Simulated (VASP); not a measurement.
**HgSe (Tiemannite): input slips in a relaxation and what they do**

Aim: see how common mistakes in a VASP relaxation show up, on HgSe (Tiemannite). The starting structure is a measured crystal structure from the Crystallography Open Database.

Method: Kohn-Sham DFT with plane waves and PAW; PBEsol, in VASP 6.6.1.

### Step 1. The starting structure

The structure is cubic, space group F-43m (No. 216). The conventional cell has a = 6.084 Å, b = 6.084 Å, c = 6.084 Å, α = 90.00°, β = 90.00°, γ = 90.00°. Nearest to Hg lie 4 Se at 2.63 Å. Nearest to Se lie 4 Hg at 2.63 Å. Farther neighbours and most contacts between anions are not listed.

### Step 2. Reference relaxation

This run starts from the cell of an earlier relaxation, which isn't shown; the restart sets up the plane waves anew.

INCAR

```
SYSTEM = HgSe
PREC = Accurate
ENCUT = 450
EDIFF = 1E-06
NELM = 100
ISMEAR = 1
SIGMA = 0.1
LREAL = .FALSE.
ALGO = Normal
GGA = PS
NBANDS = 15
LORBIT = 11
LWAVE = .FALSE.
LCHARG = .FALSE.
KPAR = 2
IBRION = 2
NSW = 50
ISIF = 3
EDIFFG = -0.01
```

POSCAR

```
HgSe
1.0
    0.0000000000      3.0732065001      3.0732065001
    3.0732065001      0.0000000000      3.0732065001
    3.0732065001      3.0732065001      0.0000000000
Hg Se
1 1
Direct
    0.0000000000      0.0000000000      0.0000000000
    0.7500000000      0.7500000000      0.7500000000
```

KPOINTS

```
Automatic mesh
0
Gamma
8 8 8
0 0 0
```

Potentials, in the order of the species: Hg and Se (PBE family, release 64).

Started as:

```
$ mpirun -np 2 vasp_std
```

The program printed:

```text
[banner, memory and clock lines left out]
running    2 mpi-ranks, on    1 nodes
 distrk:  each k-point on    1 cores,    2 groups
 distr:  one band on    1 cores,    1 groups

 POSCAR found type information on POSCAR HgSe
 POSCAR found :  2 types and       2 ions
|                                                                             |
|               ----> ADVICE to this user running VASP <----                  |
|                                                                             |
|     You enforced a specific xc type in the INCAR file but a different       |
|     [... a line on the potential file left out ...]
|     I HOPE YOU KNOW WHAT YOU ARE DOING!                                     |
|                                                                             |

 LDA part: xc-table for (Slater+PW92), standard interpolation
 POSCAR, INCAR and KPOINTS ok, starting setup
 FFT: planning ... GRIDC
 FFT: planning ... GRID_SOFT
 FFT: planning ... GRID
 WAVECAR not read
 entering main loop
       N       E                     dE             d eps       ncg     rms          rms(c)
DAV:   1     0.978376299599E+02    0.97838E+02   -0.79929E+03   902   0.952E+02
DAV:   2    -0.147922654441E+01   -0.99317E+02   -0.93445E+02  1003   0.235E+02
DAV:   3    -0.510567798126E+01   -0.36265E+01   -0.36156E+01  1045   0.459E+01
DAV:   4    -0.512045500785E+01   -0.14777E-01   -0.14776E-01  1073   0.299E+00
DAV:   5    -0.512053317419E+01   -0.78166E-04   -0.78166E-04  1073   0.196E-01    0.731E+00
DAV:   6    -0.482340683024E+01    0.29713E+00   -0.53256E-01  1157   0.108E+01    0.580E+00
DAV:   7    -0.481098247822E+01    0.12424E-01   -0.11589E-01   961   0.257E+00    0.266E+00
DAV:   8    -0.480860629007E+01    0.23762E-02   -0.14503E-02   968   0.154E+00    0.185E-01
DAV:   9    -0.480833885621E+01    0.26743E-03   -0.16358E-03  1129   0.601E-01    0.606E-02
DAV:  10    -0.480832931178E+01    0.95444E-05   -0.14146E-04   954   0.144E-01    0.298E-02
DAV:  11    -0.480833800607E+01   -0.86943E-05   -0.53380E-05  1024   0.880E-02    0.304E-02
DAV:  12    -0.480833497983E+01    0.30262E-05   -0.11768E-05   989   0.488E-02    0.745E-03
DAV:  13    -0.480833503363E+01   -0.53799E-07   -0.61142E-07   527   0.559E-03
   1 F= -.48083350E+01 E0= -.48083957E+01  d E =-.480834E+01
 curvature:   0.00 expect dE= 0.000E+00 dE for cont linesearch  0.000E+00
 trial: gam= 0.00000 g(F)=  0.211E-47 g(S)=  0.347E-05 ort = 0.000E+00 (trialstep = 0.100E+01)
 search vector abs. value=  0.347E-05
 reached required accuracy - stopping structural energy minimisation
```

The job ended after 11 s (2 MPI ranks of Intel Xeon 6975P-C (Granite Rapids), shared host; peak memory 0.32 GiB; 20 s of CPU time).

Lines that name or quote the potential files are left out of all logs, and their timing lines are given in words.

From OUTCAR (step 2):

```text
ion  position               nearest neighbor table
   1  0.000  0.000  0.000-   2 2.66   2 2.66   2 2.66   2 2.66
   2  0.750  0.750  0.750-   1 2.66   1 2.66   1 2.66   1 2.66

  LATTYP: Found a face centered cubic cell.
 ALAT       =     6.1464130002

 Subroutine GETGRP returns: Found 24 space group operations
 (whereof 24 operations were pure point group operations)

The static configuration has the point symmetry T_d .

 Found     29 irreducible k-points:

   k-points           NKPTS =     29   k-points in BZ     NKDIM =     29   number of bands    NBANDS=     15

   dimension x,y,z NGX =    30 NGY =   30 NGZ =   30
   dimension x,y,z NGXF=    60 NGYF=   60 NGZF=   60

   ENCUT  =  450.0 eV  33.07 Ry    5.75 a.u.   7.52  7.52  7.52*2*pi/ulx,y,z

   NELECT =      18.0000    total number of electrons

 k-points in reciprocal lattice and weights: Automatic mesh
   0.00000000  0.00000000  0.00000000       0.002
   0.12500000  0.00000000  0.00000000       0.016
   0.25000000  0.00000000  0.00000000       0.016
   0.37500000  0.00000000  0.00000000       0.016
   0.50000000  0.00000000  0.00000000       0.008
   0.12500000  0.12500000  0.00000000       0.012
   0.25000000  0.12500000  0.00000000       0.047
   0.37500000  0.12500000  0.00000000       0.047
   0.50000000  0.12500000  0.00000000       0.047
[...]
-0.37500000  0.50000000  0.12500000       0.023
  -0.25000000  0.50000000  0.25000000       0.012

 average (electrostatic) potential at core
       1 -41.3840       2 -56.6826

 E-fermi :   1.3150

 k-point     1 :       0.0000    0.0000    0.0000
  band No.  band energies     occupation
    ...
      6      -4.9756      2.00000
      7       0.2413      2.00000
      8       1.3133      1.02888
      9       1.3133      1.02888
     10       1.3133      1.02888
     11       6.7691      0.00000
     12       6.7691      0.00000
     13       6.7691      0.00000
     14       9.5650      0.00000
     15      12.5292      0.00000

 k-point     2 :       0.1250    0.0000    0.0000
  band No.  band energies     occupation
    ...
      5      -4.9778      2.00000
      6      -4.9778      2.00000
      7      -0.5874      2.00000
      8       1.1621      2.05270
      9       1.1621      2.05270
     10       1.8664     -0.00000
     11       6.4043      0.00000
     12       6.9789      0.00000
     13       6.9789      0.00000
     14      10.5658      0.00000
    ...

 k-point     3 :       0.2500    0.0000    0.0000
  band No.  band energies     occupation
    ...
      5      -4.9729      2.00000
      6      -4.9729      2.00000
      7      -1.9147      2.00000
      8       0.8246      2.00000
      9       0.8246      2.00000
     10       2.3005     -0.00000
     11       6.5737      0.00000
     12       7.3517      0.00000
     13       7.3517      0.00000
     14      10.7043      0.00000
    ...

  Total       -0.0069258     -0.0069258     -0.0069258     -0.0000000      0.0000000      0.0000000
  in kB       -0.1911511     -0.1911511     -0.1911511     -0.0000000      0.0000000      0.0000000
  external PRESSURE =      -0.1911511 kB  Pullay stress =       0.0000000 kB

  energy-cutoff  :      450.00
  volume of cell :       58.05
      direct lattice vectors                 reciprocal lattice vectors
     0.000000000  3.073206500  3.073206500    -0.162696519  0.162696519  0.162696519
     3.073206500  0.000000000  3.073206500     0.162696519 -0.162696519  0.162696519
     3.073206500  3.073206500  0.000000000     0.162696519  0.162696519 -0.162696519

 POSITION                                       TOTAL-FORCE (eV/Angst)
 -----------------------------------------------------------------------------------
      0.00000      0.00000      0.00000         0.000000     -0.000000      0.000000
      4.60981      4.60981      4.60981        -0.000000      0.000000     -0.000000
 -----------------------------------------------------------------------------------
    total drift:                               -0.000000     -0.000000     -0.000000

  FREE ENERGIE OF THE ION-ELECTRON SYSTEM (eV)
  ---------------------------------------------------
  free  energy   TOTEN  =        -4.8083350336 eV

  energy  without entropy=       -4.8085171039  energy(sigma->0) =       -4.80839572

 reached required accuracy - stopping structural energy minimisation

 total charge
# of ion       s       p       d       tot
------------------------------------------
    1        0.710   0.393   9.380  10.483
    2        1.466   2.280   0.033   3.779
--------------------------------------------------
tot          2.176   2.673   9.413  14.262

[... 3 further parts left out ...]
```

CONTCAR:

```
HgSe
   1.00000000000000
     0.0000000000000000    3.0732065001000000    3.0732065001000000
     3.0732065001000000    0.0000000000000000    3.0732065001000000
     3.0732065001000000    3.0732065001000000    0.0000000000000000
  Hg              Se
     1     1
Direct
     0.0000000000000000    0.0000000000000000    0.0000000000000000
     0.7500000000000000    0.7500000000000000    0.7500000000000000
```

The run shows no gap at this level; if that holds and bands cross the Fermi level widely, this k-mesh is coarse for it. The PAW data sets were made with PBE, which is usual practice but a small mismatch for other functionals. The run keeps the 24 symmetry operations of its start, so it cannot find a distortion of lower symmetry.

The reference relaxation ends at 29.025 Å³ an atom. Pressures at 0.985 and 1.015 times this volume, from two more relaxations that aren't shown, give a bulk modulus of 51.4 GPa.

### Step 3. Relaxation with the cell held fixed (ISIF = 2)

A slip made on purpose: the cell held fixed (ISIF = 2). Against step 2 the input has ISIF = 2 (also changed: NELM).

INCAR: that of step 2 with these lines changed.

```diff
@@ -4,3 +4,3 @@
 EDIFF = 1E-06
-NELM = 100
+NELM = 60
 ISMEAR = 1
@@ -17,3 +17,3 @@
 NSW = 50
-ISIF = 3
+ISIF = 2
 EDIFFG = -0.01
```

POSCAR

```
HgSe
1.0
    0.0000000000      3.0420000000      3.0420000000
    3.0420000000      0.0000000000      3.0420000000
    3.0420000000      3.0420000000      0.0000000000
Hg Se
1 1
Direct
    0.0000000000      0.0000000000      0.0000000000
    0.7500000000      0.7500000000      0.7500000000
```

KPOINTS is that of step 2.

Started as:

```
$ mpirun -np 2 vasp_std
```

The program printed:

```text
[banner, memory and clock lines left out]
running    2 mpi-ranks, on    1 nodes
[...]
[... a notice as in an earlier step ...]

 LDA part: xc-table for (Slater+PW92), standard interpolation
 POSCAR, INCAR and KPOINTS ok, starting setup
[...]
entering main loop
       N       E                     dE             d eps       ncg     rms          rms(c)
DAV:   1     0.100939086600E+03    0.10094E+03   -0.78465E+03   878   0.950E+02
DAV:   2    -0.150911205796E+01   -0.10245E+03   -0.96718E+02  1052   0.240E+02
DAV:   3    -0.510021173341E+01   -0.35911E+01   -0.35811E+01  1003   0.461E+01
DAV:   4    -0.511448493400E+01   -0.14273E-01   -0.14272E-01  1129   0.303E+00
[...]
DAV:  11    -0.479920210502E+01   -0.94568E-05   -0.61022E-05   982   0.986E-02    0.322E-02
DAV:  12    -0.479919784000E+01    0.42650E-05   -0.15321E-05  1045   0.576E-02    0.779E-03
DAV:  13    -0.479919789687E+01   -0.56866E-07   -0.77570E-07   499   0.625E-03
   1 F= -.47991979E+01 E0= -.47992302E+01  d E =-.479920E+01
[...]
reached required accuracy - stopping structural energy minimisation
```

It took 14 s on 2 MPI ranks; peak memory 0.32 GiB.

OUTCAR, selected parts (step 3):

```text
  Total        0.5892569      0.5892569      0.5892569     -0.0000000     -0.0000000      0.0000000
  in kB       16.7690181     16.7690181     16.7690181     -0.0000000     -0.0000000      0.0000000
  external PRESSURE =      16.7690181 kB  Pullay stress =       0.0000000 kB

 POSITION                                       TOTAL-FORCE (eV/Angst)
 -----------------------------------------------------------------------------------
      0.00000      0.00000      0.00000        -0.000000      0.000000      0.000000
      4.56300      4.56300      4.56300         0.000000     -0.000000     -0.000000
 -----------------------------------------------------------------------------------
    total drift:                               -0.000000     -0.000000     -0.000000

  FREE ENERGIE OF THE ION-ELECTRON SYSTEM (eV)
  ---------------------------------------------------
  free  energy   TOTEN  =        -4.7991978969 eV

  energy  without entropy=       -4.7992946658  energy(sigma->0) =       -4.79923015

[... 2 parts as in an earlier step ...]

[... 2 further parts left out ...]
[key lines of the parts left out:]
E-fermi :   1.6115
```

With the cell held fixed (ISIF = 2) the cell ends at 28.150 Å³ an atom, -3.02 % from the reference.

### Step 4. Relaxation with a functional's name that the tag doesn't take

A slip made on purpose: a functional's name that the tag doesn't take. Against step 2 the input has GGA = PBESOL (also changed: NELM).

INCAR: that of step 3 with these lines changed.

```diff
@@ -9,3 +9,3 @@
 ALGO = Normal
-GGA = PS
+GGA = PBESOL
 NBANDS = 15
@@ -17,3 +17,3 @@
 NSW = 50
-ISIF = 2
+ISIF = 3
 EDIFFG = -0.01
```

POSCAR is that of step 3.

KPOINTS is that of step 3.

Started as:

```
$ mpirun -np 2 vasp_std
```

The program printed:

```text
[banner, memory and clock lines left out]
running    2 mpi-ranks, on    1 nodes
[...]
|                                                                             |
|     EEEEEEE  RRRRRR   RRRRRR   OOOOOOO  RRRRRR      ###     ###     ###     |
|     E        R     R  R     R  O     O  R     R     ###     ###     ###     |
|     E        R     R  R     R  O     O  R     R     ###     ###     ###     |
|     EEEEE    RRRRRR   RRRRRR   O     O  RRRRRR       #       #       #      |
|     E        R   R    R   R    O     O  R   R                               |
|     E        R    R   R    R   O     O  R    R      ###     ###     ###     |
|     EEEEEEE  R     R  R     R  OOOOOOO  R     R     ###     ###     ###     |
|                                                                             |
|     Error: One of the selected functionals does not exist.                  |
|                                                                             |
|       ---->  I REFUSE TO CONTINUE WITH THIS SICK JOB ... BYE!!! <----       |
|                                                                             |

1
1
```

Elapsed: 3.2 s, on 2 MPI ranks.

VASP stopped with this message: “Error: One of the selected functionals does not exist”.

### Step 5. Relaxation with too few electronic steps

A slip made on purpose: too few electronic steps. Against step 2 the input has NELM = 4 (also changed: NSW).

INCAR

```
SYSTEM = HgSe
PREC = Accurate
ENCUT = 450
EDIFF = 1E-06
NELM = 4
ISMEAR = 1
SIGMA = 0.1
LREAL = .FALSE.
ALGO = Normal
GGA = PS
NBANDS = 15
LORBIT = 11
LWAVE = .FALSE.
LCHARG = .FALSE.
KPAR = 2
IBRION = 2
NSW = 30
ISIF = 3
EDIFFG = -0.01
```

POSCAR is that of step 4.

KPOINTS is that of step 4.

Started as:

```
$ mpirun -np 2 vasp_std
```

The program printed:

```text
[... set-up lines as in an earlier step ...]
 entering main loop
       N       E                     dE             d eps       ncg     rms          rms(c)
[... 4 cycles as in an earlier step ...]
 -----------------------------------------------------------------------------
|                                                                             |
|           W    W    AA    RRRRR   N    N  II  N    N   GGGG   !!!           |
|           W    W   A  A   R    R  NN   N  II  NN   N  G    G  !!!           |
|           W    W  A    A  R    R  N N  N  II  N N  N  G       !!!           |
|           W WW W  AAAAAA  RRRRR   N  N N  II  N  N N  G  GGG   !            |
|           WW  WW  A    A  R   R   N   NN  II  N   NN  G    G                |
|           W    W  A    A  R    R  N    N  II  N    N   GGGG   !!!           |
|                                                                             |
|     The electronic self-consistency was not achieved in the given           |
|     number of steps (NELM). The forces and other quantities evaluated       |
[...]
|     The electronic self-consistency was not achieved in the given           |
[... from here on, the cycles between the ionic steps are left out ...]
   2 F= 0.17117458E+00 E0= 0.17122319E+00  d E =0.528566E+01
[...]
|     The electronic self-consistency was not achieved in the given           |
   3 F= -.46253679E+01 E0= -.46253396E+01  d E =0.489117E+00
   5 F= -.47562120E+01 E0= -.47562134E+01  d E =0.358273E+00
   7 F= -.47919413E+01 E0= -.47919649E+01  d E =0.322544E+00
   9 F= -.47975912E+01 E0= -.47976213E+01  d E =0.316894E+00
  11 F= -.47988089E+01 E0= -.47988406E+01  d E =0.315676E+00
  13 F= -.47991016E+01 E0= -.47991337E+01  d E =0.315383E+00
  15 F= -.47991739E+01 E0= -.47992061E+01  d E =0.315311E+00
  17 F= -.47991919E+01 E0= -.47992241E+01  d E =0.315293E+00
  19 F= -.47991963E+01 E0= -.47992286E+01  d E =0.315289E+00
  21 F= -.48006624E+01 E0= -.48007503E+01  d E =-.146610E-02
  23 F= -.48075211E+01 E0= -.48075897E+01  d E =-.832477E-02
  25 F= -.48079253E+01 E0= -.48079907E+01  d E =-.872896E-02
  27 F= -.48078996E+01 E0= -.48079551E+01  d E =0.257272E-04
  29 F= -.48081285E+01 E0= -.48081875E+01  d E =-.203237E-03
  30 F= -.48081372E+01 E0= -.48081966E+01  d E =-.211955E-03
[...]
opt :   0.8293  next Energy=    -4.808139 (dE=-0.214E-03)
```

Wall time 97 s (2 MPI ranks); peak memory 0.35 GiB.

[end of part 1 of 2]

[Lines on the potential files, build, host, timing and source positions are cut from VASP's logs without a mark.]

[Logs are printed without paths, hosts, clocks, repeated set-up lines and the standing remarks that a program may print on its own settings, such as how far it seeks lower states.]

[Hosts, paths, dates, database ids (printed as entryN), source tags and the programs' standing remarks are cut or masked in the printed files.]
